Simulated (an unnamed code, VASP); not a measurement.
# Cr3PdN: VASP beside the unnamed code

One calculation is typed for both programs; each brings its own data sets. How far apart do they land? The cell is taken from a series of runs on this material, whose earlier steps may have relaxed, scaled, displaced or heated it; both programs get it as it stands.

Program: the unnamed code. Level of theory: plane waves, with VASP 6.6.1 beside it; PBEsol. Results are calculated unless marked as measured.

**1. The starting structure**

Symmetry: Pm-3m, No. 221, cubic system. Conventional cell: a = 3.786 Å, b = 3.786 Å, c = 3.786 Å, α = 90.00°, β = 90.00°, γ = 90.00°. Nearest to Cr lie 2 N at 1.89 Å. Nearest to Pd lie 12 Cr at 2.68 Å. Nearest to N lie 6 Cr at 1.89 Å. Farther neighbours and most contacts between anions are not listed.

**2. The unnamed code: relaxation of cell and atoms, PBEsol, pair 1**

The unnamed code runs on its PAW soft_1 files.

The relaxed volume is the usual yardstick between codes: in a stiff, nearly cubic crystal its relative difference is about their pressure difference at one cell divided by the bulk modulus.

input.yaml reads:

```yaml
crystal:
  lattice:
    - [3.7855696823, 0.0, 0.0]
    - [0.0, 3.7855696823, 0.0]
    - [0.0, 0.0, 3.7855696823]
  atoms:
    - { symbol: Cr, position: [0.5, 0.0, 0.5] }
    - { symbol: Cr, position: [0.0, 0.5, 0.5] }
    - { symbol: Cr, position: [0.5, 0.5, 0.0] }
    - { symbol: Pd, position: [0.0, 0.0, 0.0] }
    - { symbol: "N", position: [0.5, 0.5, 0.5] }
kpoints:
  mp_grid: { grid: [10, 10, 10] }
hamiltonian:
  xc: pbesol
  pseudopotentials: { kind: paw, paw: { folder: soft_1 }, xc_functional: pbe }
scf:
  occupations: { method: gaussian, width: 0.1 }
output:
  forces: true
  stress: true
  eigenvalues: true
relax:
  adjacent_minimum: "off"
  f_tol: 0.005
  max_steps: 80
  cell: { stress_tol: 0.05 }
```

Started as:

```sh
dft run input.yaml --threads 4 --pin off --max-ram 10240MiB --backend cpu --events-out ev --progress --plain --runs-dir out
```

Numbers of over 12 decimals in the logs are rounded to 6 here.

What it wrote:

```text
Engine: dft, aarch64-unknown-linux-gnu
Pseudopotentials: kind: paw
Pseudopotential: Cr, paw, valence charge 14, recommended cutoff 420 eV (normal), soft_1/Cr.paw
Pseudopotential: Pd, paw, valence charge 18, recommended cutoff 420 eV (normal), soft_1/Pd.paw
Pseudopotential: N, paw, valence charge 5, recommended cutoff 420 eV (normal), soft_1/N.paw
Functional definition: PBEsol
  exchange = pbesol_x
  correlation = pbesol_c
Crystal: 5 atoms, lattice volume = 54.249 Å³
Basis set: ecut = 420 eV, 1045 PW (Γ), exchange–correlation on 54×54×54 points (8 copies of the dense FFT grid, shifted against one another)
Bands: 39, of which v1, the nominal top of the filled ones, is band 33 counted from 1 (32 counted from 0)
Symmetry: 48 space group operations
Space group: Pm-3m (ITA 221), of the structure as read, at distance tolerance 3.8e-5 Å
k-points: 56 of 1000
Non-local potential: Cr, projectors of the file, l = 0: 3, l = 1: 2, l = 2: 3, l = 3: 1
Non-local potential: Pd, projectors of the file, l = 0: 2, l = 1: 2, l = 2: 2, l = 3: 1
Non-local potential: N, projectors of the file, l = 0: 2, l = 1: 2, l = 2: 1
PAW form: soft (Blöchl's): semilocal exchange-correlation on the pseudo side does not see the compensation charge
PAW frozen core: Cr, regenerated for the run's functional, and the local potential with it (the file was generated under x = pbe(κ = 0.804, μ = 0.219515), c = pbe(β = 0.066725))
PAW frozen core: Pd, regenerated for the run's functional, and the local potential with it (the file was generated under x = pbe(κ = 0.804, μ = 0.219515), c = pbe(β = 0.066725))
PAW frozen core: N, regenerated for the run's functional, and the local potential with it (the file was generated under x = pbe(κ = 0.804, μ = 0.219515), c = pbe(β = 0.066725))
PAW one-centre angular grid: Cr, 590 points (default); XC on 64 Gauss nodes
PAW one-centre angular grid: Pd, 590 points (default); XC on 64 Gauss nodes
PAW one-centre angular grid: N, 110 points (default); XC on 64 Gauss nodes
Initial density: superposition of atomic densities (chi_scale 0.1, normalization cell, long waves kept (reshape's long-wave potential 0.00 eV rms))
Initial wavefunctions: pseudopotential atomic-orbital guess
Functional: x = pbesol(κ = 0.804, μ = 0.123457), c = pbesol(β = 0.046)
SCF iter   1: F=—  HF=-17346.008033 eV  |F-HF|=—  |Δ(HF+E_count)|=         —  Δρ=3.54e-1  dr2=1.12e2  ethr=3.10e-3  ⟨swp⟩=3.9  Hψ=6690  notcnv=0
preconditioner: auto → Kerker (q_TF=auto, 2.812 Å⁻¹)  [metal: Δε(μ)=0.012 eV  Ē_g=6.002 eV  σ=0.100 eV  W_gap=0.07  n_scr=18 (ndim 8)  ℏωp=29.0 eV  f_vac=0.000  D(μ)=3.82/eV (n_scr^D=32)]
SCF iter   2: F=—  HF=-17336.370495 eV  |F-HF|=—  |Δ(HF+E_count)|=    9.64e0  Δρ=1.53e-1  dr2=2.35e1  ethr=3.10e-3  ⟨swp⟩=3.1  Hψ=5064  notcnv=0  defer=60
SCF iter   3: F=—  HF=-17334.415354 eV  |F-HF|=—  |Δ(HF+E_count)|=    1.96e0  Δρ=4.27e-2  dr2=2.05e0  ethr=3.10e-3  ⟨swp⟩=2.4  Hψ=3648  notcnv=0  defer=60
SCF iter   4: F=—  HF=-17334.207164 eV  |F-HF|=—  |Δ(HF+E_count)|=   2.08e-1  Δρ=1.81e-2  dr2=3.93e-1  ethr=3.10e-3  ⟨swp⟩=2.1  Hψ=2883  notcnv=0  defer=55
SCF iter   5: F=—  HF=-17334.147615 eV  |F-HF|=—  |Δ(HF+E_count)|=   5.95e-2  Δρ=3.52e-3  dr2=9.40e-3  ethr=6.05e-4  ⟨swp⟩=2.0  Hψ=3008  notcnv=0  defer=54
SCF iter   6: F=—  HF=-17334.146839 eV  |F-HF|=—  |Δ(HF+E_count)|=   7.76e-4  Δρ=1.03e-3  dr2=7.99e-4  ethr=1.45e-5  ⟨swp⟩=2.1  Hψ=3405  notcnv=0  defer=52
SCF iter   7: F=—  HF=-17334.146684 eV  |F-HF|=—  |Δ(HF+E_count)|=   1.55e-4  Δρ=2.50e-4  dr2=2.76e-5  ethr=1.23e-6  ⟨swp⟩=2.0  Hψ=2857  notcnv=0  defer=52
SCF iter   8: F=—  HF=-17334.146840 eV  |F-HF|=—  |Δ(HF+E_count)|=   1.56e-4  Δρ=1.33e-4  dr2=1.04e-5  ethr=4.25e-8  ⟨swp⟩=2.0  Hψ=3918  notcnv=0  defer=52
SCF iter   9: F=—  HF=-17334.146838 eV  |F-HF|=—  |Δ(HF+E_count)|=   1.28e-6  Δρ=2.53e-5  dr2=2.98e-7  ethr=1.61e-8  ⟨swp⟩=2.0  Hψ=2673  notcnv=0  defer=52
SCF iter  10: F=-17334.146838 eV  HF=-17334.146838 eV  |F-HF|=3.97e-8  |Δ(HF+E_count)|=   8.50e-8  Δρ=8.72e-6  dr2=5.44e-8  ethr=1.54e-10  ⟨swp⟩=7.7  Hψ=8752  notcnv=0
SCF 1 converged in 10 iterations: F = -17334.146838 eV  dr2 = 5.44e-8
  greatest PAW one-centre occupation: 1.001 electrons in one spin orbital (limit 2), on the Cr atom at site 1 (counted from 0), in its partial waves of l = 0
relax step   1: F+E_penalty+E_count = -17334.14683832 eV  Δ(F+E_penalty+E_count) = +0.000e0 eV  max|allowed force component| = 4.607e-29 eV/Å  Δτ_max = 0.0000 Å  P = +0.132 GPa  Ω = 54.249 Å³  (10 SCF iters, dr2 threshold 1.00e-7 eV, accepted)
[...]
relax step   2: F+E_penalty+E_count = -17334.14682988 eV  Δ(F+E_penalty+E_count) = +8.439e-6 eV  max|allowed force component| = 2.777e-29 eV/Å  Δτ_max = 0.0000 Å  P = +0.031 GPa  Ω = 54.269 Å³  energy of the carried Pulay correction = -1.826e-5 eV  (6 SCF iters, dr2 threshold 4.37e-8 eV, accepted)
[...]
relax step   3: F+E_penalty+E_count = -17334.14684865 eV  Δ(F+E_penalty+E_count) = -1.877e-5 eV  max|allowed force component| = 6.595e-29 eV/Å  Δτ_max = 0.0000 Å  P = +0.031 GPa  Ω = 54.269 Å³  stress off target by 3.10e-2 GPa  SCF on the basis re-selected at this cell (its energy is not comparable with the rows above)  (9 SCF iters)
basis re-selected at this cell: Δ(F+E_penalty+E_count) = -1.877e-5 eV, ΔP = +0.000 GPa vs the last step (what re-selecting the basis moved, of the pressure what is left beyond the Pulay correction that the steps carried, after the strain that the cell walked since its last selection, with what the two solves' SCF thresholds leave and, on support functions, any second-order correction that the steps lacked; it is no m [...]
SCF converged after 9 iterations
Free energy (F): -17334.146849 eV
Harris-Foulkes:  -17334.146849 eV  (|F-HF|=0.00e0)
Internal energy: -17334.114587 eV  (E = F + TS)
E sigma→0 (E₀):  -17334.130718 eV
Entropy (-TS):   -0.032261 eV (-6.452 meV/atom)
Fermi energy:    19.368714 eV
--- Per-component energies (eV) ---
  E_band       = -562.213823
  E_kinetic    = 1490.521885
  E_local      = -5345.248491  (includes V_loc(G=0)·N_el)
  E_nonlocal   = 536.797411
  E_hartree    = 2351.057531
  E_xc         = -545.318177
  E_vxc        = -695.645373  (∫ρ·V_xc dr)
  E_paw        = -7438.187443  (= ΣΔE_a)
  E_vpaw       = -1250.757639  (= ΣTr[D̂ρ^β])
  E_aug_tail   = 0.003323  (compensation charges beyond the density's cutoff)
  E_ewald      = -8384.551249
  E_core_change = 0.810623  (= ΣΔE_core)
  E_smearing   = -0.032261  (= −TS)
  E_closure    = 0.000000  (closes the sum)
  Σ components = -17334.146849   (vs F -17334.146849, Δ=0.00e0)
--- Forces (eV/Å), atoms counted from 1 ---
  atom   1  Cr    -0.00000000     0.00000000    -0.00000000
  atom   2  Cr     0.00000000     0.00000000    -0.00000000
  atom   3  Cr    -0.00000000     0.00000000     0.00000000
  atom   4  Pd    -0.00000000    -0.00000000    -0.00000000
  atom   5  N      0.00000000     0.00000000    -0.00000000
  max |Σ_I F_I| component: 2.59e-28 eV/Å
--- Stress (GPa, compression-positive) ---
        0.030994      -0.000000       0.000000
       -0.000000       0.030994       0.000000
        0.000000       0.000000       0.030994
  P = ⅓ Tr σ = 0.0310 GPa (0.310 kbar)
--- Band table (eV; the first three rows and the last of 56) ---
  k-point 0: bands = [... 29 lower, 19.1540, 19.1540, 19.9980, 19.9980, 20.6461, 20.6461, 20.6461, 21.0894, ... 2 higher]
  k-point 1: bands = [... 29 lower, 19.1152, 19.1827, 19.9673, 20.0112, 20.4455, 20.4455, 20.6422, 21.0194, ... 2 higher]
  k-point 2: bands = [... 29 lower, 18.8918, 19.2669, 19.8582, 19.8810, 20.0169, 20.0169, 20.6326, 20.8233, ... 2 higher]
  k-point 55: bands = [... 29 lower, 19.3279, 19.3279, 19.3279, 19.7594, 19.7594, 19.7594, 20.6058, 20.6058, ... 2 higher]
--- Relaxed structure (2 steps of the walk, 2 accepted, 1 SCFs on fresh bases) ---
  F+E_penalty+E_count = -17334.14684865 eV   max|allowed force component| = 6.595e-29 eV/Å   (the final SCF, on the basis selected at the relaxed cell)
  cell:  # Å, volume = 54.2685 Å³
    - [3.786018, 0, 0.0]
    - [0, 3.786018, 0.0]
    - [0.0, 0.0, 3.786018]
  atoms:
    - { symbol: Cr, position: [0.500000, 0, 0.500000] }
    - { symbol: Cr, position: [0, 0.500000, 0.500000] }
    - { symbol: Cr, position: [0.500000, 0.500000, 0] }
    - { symbol: Pd, position: [0, 0, 0] }
    - { symbol: N, position: [0.500000, 0.500000, 0.500000] }
```

The job ended after 6.9 s (4 threads of Arm Neoverse V1, shared host; peak memory 0.44 GiB).

[end of part 1 of 3]

[Lines on the potential files, build, host, timing and source positions are cut from VASP's logs without a mark.]

[Logs are printed without paths, hosts, clocks, repeated set-up lines and the standing remarks that a program may print on its own settings, such as how far it seeks lower states.]

[Hosts, paths, dates, database ids (printed as entryN), source tags and the programs' standing remarks are cut or masked in the printed files.]

[VASP runs that did not converge can be left out without a line of their own.]
